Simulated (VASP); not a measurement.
# BW (Cmcm) in VASP: single point with PBEsol

Aim: the single point of BW with PBEsol.

Everything below comes from runs of VASP 6.6.1. Logs are shortened: lines on timing, memory, paths and dates and some standing lists are left out, and cuts for length are marked.

## Step 1: The cell of the first run

Symmetry: Cmcm, No. 63, orthorhombic system. Conventional cell: a = 3.153 Å, b = 8.445 Å, c = 3.083 Å, α = 90.00°, β = 90.00°, γ = 90.00°. Within 2.5 Å of B (site symmetry m2m) lie 2 B at 1.86 Å and 7 W at 2.31 to 2.48 Å. Within 3.2 Å of W (site symmetry m2m) lie 7 B at 2.31 to 2.48 Å and 10 W at 2.83 to 3.15 Å.

## Step 2: Single point, PBEsol

INCAR reads:

```
PREC = Accurate
ENCUT = 520
EDIFF = 1E-6
ISMEAR = 0
SIGMA = 0.1
LREAL = False
LASPH = True
NELM = 60
ALGO = Normal
ISIF = 2
LWAVE = False
LCHARG = False
GGA = PS
NBANDS = 25
```

KPOINTS reads:

```
regular mesh
0
Gamma
  14 14 14
```

POSCAR reads:

```
BW
1.0
    1.5765507442     -4.2226776050      0.0000000000
    1.5765507442      4.2226776050      0.0000000000
    0.0000000000      0.0000000000      3.0830727698
B W
2 2
Direct
    0.5614528947      0.4385471053      0.2500000000
    0.4385471053      0.5614528947      0.7500000000
    0.8552872432      0.1447127568      0.2500000000
    0.1447127568      0.8552872432      0.7500000000
```

Potentials or basis: VASP PAW PBE potentials, release 64 (B, W_sv).

Run with:

```bash
$ cat potpaw_PBE.64/B/POTCAR potpaw_PBE.64/W_sv/POTCAR > POTCAR
$ mpirun -np 1 vasp_std > vasp.out
```

OUTCAR:

```text
PREC = Accurate
   ENCUT = 520
   EDIFF = 1E-6
   ISMEAR = 0
   LREAL = False
   LASPH = True
   NELM = 60
   ISIF = 2
   GGA = PS

 ion  position               nearest neighbor table
   1  0.561  0.439  0.250-   2 1.86   2 1.86   4 2.31   4 2.31   4 2.31   4 2.31   3 2.35   3 2.35
                             3 2.48
   2  0.439  0.561  0.750-   1 1.86   1 1.86   3 2.31   3 2.31   3 2.31   3 2.31   4 2.35   4 2.35
                             4 2.48
   3  0.855  0.145  0.250-   2 2.31   2 2.31   2 2.31   2 2.31   1 2.35   1 2.35   1 2.48   4 2.83
                             4 2.83   4 2.83   4 2.83   4 2.89   4 2.89
   4  0.145  0.855  0.750-   1 2.31   1 2.31   1 2.31   1 2.31   2 2.35   2 2.35   2 2.48   3 2.83
                             3 2.83   3 2.83   3 2.83   3 2.89   3 2.89

  LATTYP: Found a base centered orthorhombic cell.
 ALAT       =     3.1531014884
 B/A-ratio  =     2.6784279672
 C/A-ratio  =     0.9777905282

  Lattice vectors:

 A1 = (   1.5765507442,  -4.2226776050,   0.0000000000)
 A2 = (   1.5765507442,   4.2226776050,   0.0000000000)
 A3 = (   0.0000000000,   0.0000000000,   3.0830727698)

Analysis of symmetry for initial positions (statically):
=====================================================================
 Subroutine PRICEL returns:
 Original cell was already a primitive cell.

 Routine SETGRP: Setting up the symmetry group for a
 base centered orthorhombic supercell.

 Subroutine GETGRP returns: Found  8 space group operations
 (whereof  4 operations were pure point group operations)
 out of a pool of  8 trial point group operations.

The static configuration has the point symmetry C_2h.
 The point group associated with its full space group is D_2h.

Analysis of symmetry for dynamics (positions and initial velocities):
=====================================================================
 Subroutine PRICEL returns:
 Original cell was already a primitive cell.

 Routine SETGRP: Setting up the symmetry group for a
 base centered orthorhombic supercell.

 Subroutine GETGRP returns: Found  8 space group operations
 (whereof  4 operations were pure point group operations)
 out of a pool of  8 trial point group operations.

The dynamic configuration has the point symmetry C_2h.
 The point group associated with its full space group is D_2h.

 Subroutine INISYM returns: Found  8 space group operations
 (whereof  4 operations are pure point group operations),
 and found     1 'primitive' translations

----------------------------------------------------------------------------------------

[... 93 lines left out ...]
   LASPH  =      T    aspherical Exc in radial PAW
   ENCUT  =  520.0 eV  38.22 Ry    6.18 a.u.   8.38  8.38  5.73*2*pi/ulx,y,z
   NELM   =     60;   NELMIN=  2; NELMDL= -5     # of ELM steps
   EDIFF  = 0.1E-05   stopping-criterion for ELM
   LREAL  =      F    real-space projection
   EDIFFG = 0.1E-04   stopping-criterion for IOM
   NSW    =      0    number of steps for IOM
   IBRION =     -1    ionic relax: 0-MD 1-quasi-New 2-CG
   NFREE  =      0    steps in history (QN), initial steepest desc. (CG)
   ISIF   =      2    stress and relaxation
   ISYM   =      2    0-nonsym 1-usesym 2-fastsym
   POTIM  = 0.5000    time-step for ionic-motion
   TEBEG  =    0.0;   TEEND  =   0.0 temperature during run
   PSTRESS=    0.0 pullay stress
   NELECT =      34.0000    total number of electrons
   NUPDOWN=      -1.0000    fix difference up-down
   EMIN   =  10.00;   EMAX   =-10.00  energy-range for DOS
   EFERMI =   0.00;   METHOD = LEGACY
   ISMEAR =     0;   SIGMA  =   0.10  broadening in eV -4-tet -1-fermi 0-gaus
   EFERMI_NEDOS =   21; number of points for ismear=-14 and -15
   IALGO  =     38    algorithm
   IMIX   =      4    mixing-type and parameters
     AMIX     =   0.40;   BMIX     =  1.00
     AMIX_MAG =   1.60;   BMIX_MAG =  1.00
  volume/ion in A,a.u.               =      10.26        69.25
  Fermi-wavevector in a.u.,A,eV,Ry     =   1.537439  2.905339 32.160349  2.363719
  Thomas-Fermi vector in A             =   2.643948
   LORBIT       =      0    0 simple, 1 ext, 2 COOP (PROOUT), +10 PAW based schemes
   GGA     = PS    functional components
   LHFCALC =     F    Hartree Fock is set to
   AEXX    =    0.0000 exact exchange contribution
   IVDW    =     0    specifies the selected vdW correction
   LEPSILON=     F    determine dielectric tensor
   LRPA    =     F    only Hartree local field effects (RPA)
 non-spin polarized calculation
 Gauss-broadening in eV      SIGMA  =   0.10
  energy-cutoff  :      520.00
  volume of cell :       41.05
 maximum number of plane-waves:      1124
 NGX is ok and might be reduce to    36
   NGX = 17   NGY = 17   NGZ = 11

 number of electron      34.0000003 magnetization

 Free energy of the ion-electron system (eV)
  ---------------------------------------------------
  ext. energy  EPLUGINS =         0.00000000
  ---------------------------------------------------
  free energy    TOTEN  =       -43.32759007 eV

  energy without entropy =      -43.31967776  energy(sigma->0) =      -43.32363392

 E-fermi :  12.1277     XC(G=0): -13.8599

 val. band max:       12.1260020103   @ k =   0.5000   0.1429   0.0000
 cond. band min:      12.1283317793   @ k =   0.3571   0.0714   0.1429
 fundamental gap:      0.0023297690
 Fermi energy:        12.1277415789

 k-point     1 :       0.0000    0.0000    0.0000
  band No.  band energies     occupation
      1     -62.4511      2.00000
      2     -62.3399      2.00000
      3     -27.1398      2.00000
      4     -26.7431      2.00000
      5     -26.7395      2.00000
      6     -26.5058      2.00000
[... 661 lines left out ...]
     24      17.7267      0.00000
     25      19.4756      0.00000

 [... further k-points ...]
[... 5 lines left out ...]
  --------------------------------------------------------------------------------------
  -------------------------------------------------------------------------------------
  Total        0.2023807      0.1826046      0.1946999      0.0000000      0.0000000      0.0000000
  in kB        7.8989609      7.1270965      7.5991778      0.0000000      0.0000000      0.0000000
  external PRESSURE =       7.5417451 kB  Pullay stress =       0.0000000 kB

 VOLUME and BASIS-vectors are now :
 -----------------------------------------------------------------------------
  energy-cutoff  :      520.00
  volume of cell :       41.05
      direct lattice vectors                 reciprocal lattice vectors
     1.576550744 -4.222677605  0.000000000     0.317148054 -0.118408282  0.000000000
     1.576550744  4.222677605  0.000000000     0.317148054  0.118408282  0.000000000
     0.000000000  0.000000000  3.083072770     0.000000000  0.000000000  0.324351734

 POSITION                                       TOTAL-FORCE (eV/Angst)
 -----------------------------------------------------------------------------------
      1.57655     -0.51899      0.77077         0.000000     -0.002572     -0.000000
      1.57655      0.51899      2.31230         0.000000      0.002572     -0.000000
      1.57655     -3.00053      0.77077         0.000000      0.011198      0.000000
      1.57655      3.00053      2.31230         0.000000     -0.011198     -0.000000
 -----------------------------------------------------------------------------------
    total drift:                               -0.000000     -0.000000      0.000000

  FREE ENERGIE OF THE ION-ELECTRON SYSTEM (eV)
  ---------------------------------------------------
  free  energy   TOTEN  =       -43.3275900683 eV

  energy  without entropy=      -43.3196777626  energy(sigma->0) =      -43.32363392
```

Run time: 16 min. Hardware: 1 thread of AMD EPYC 7R13, shared host; peak memory 0.46 GiB.

What came out:

| Quantity | Value |
| --- | --- |
| Free energy | -43.3276 eV |
| Pressure | 0.8 GPa |
| Largest force | 0.011 eV/Å |
| Band gap on the k mesh | zero (bands 17 and 18 overlap by 4.41 eV) |

Forces in eV/Å, atoms in the order of the input:
```
B    0.000 -0.003  0.000
B    0.000  0.003  0.000
W    0.000  0.011  0.000
W    0.000 -0.011  0.000
```

Caveat: the PAW data sets were made with another functional, which shifts forces and pressure a little; spin-orbit coupling is left out, which moves the levels of the heavy elements.
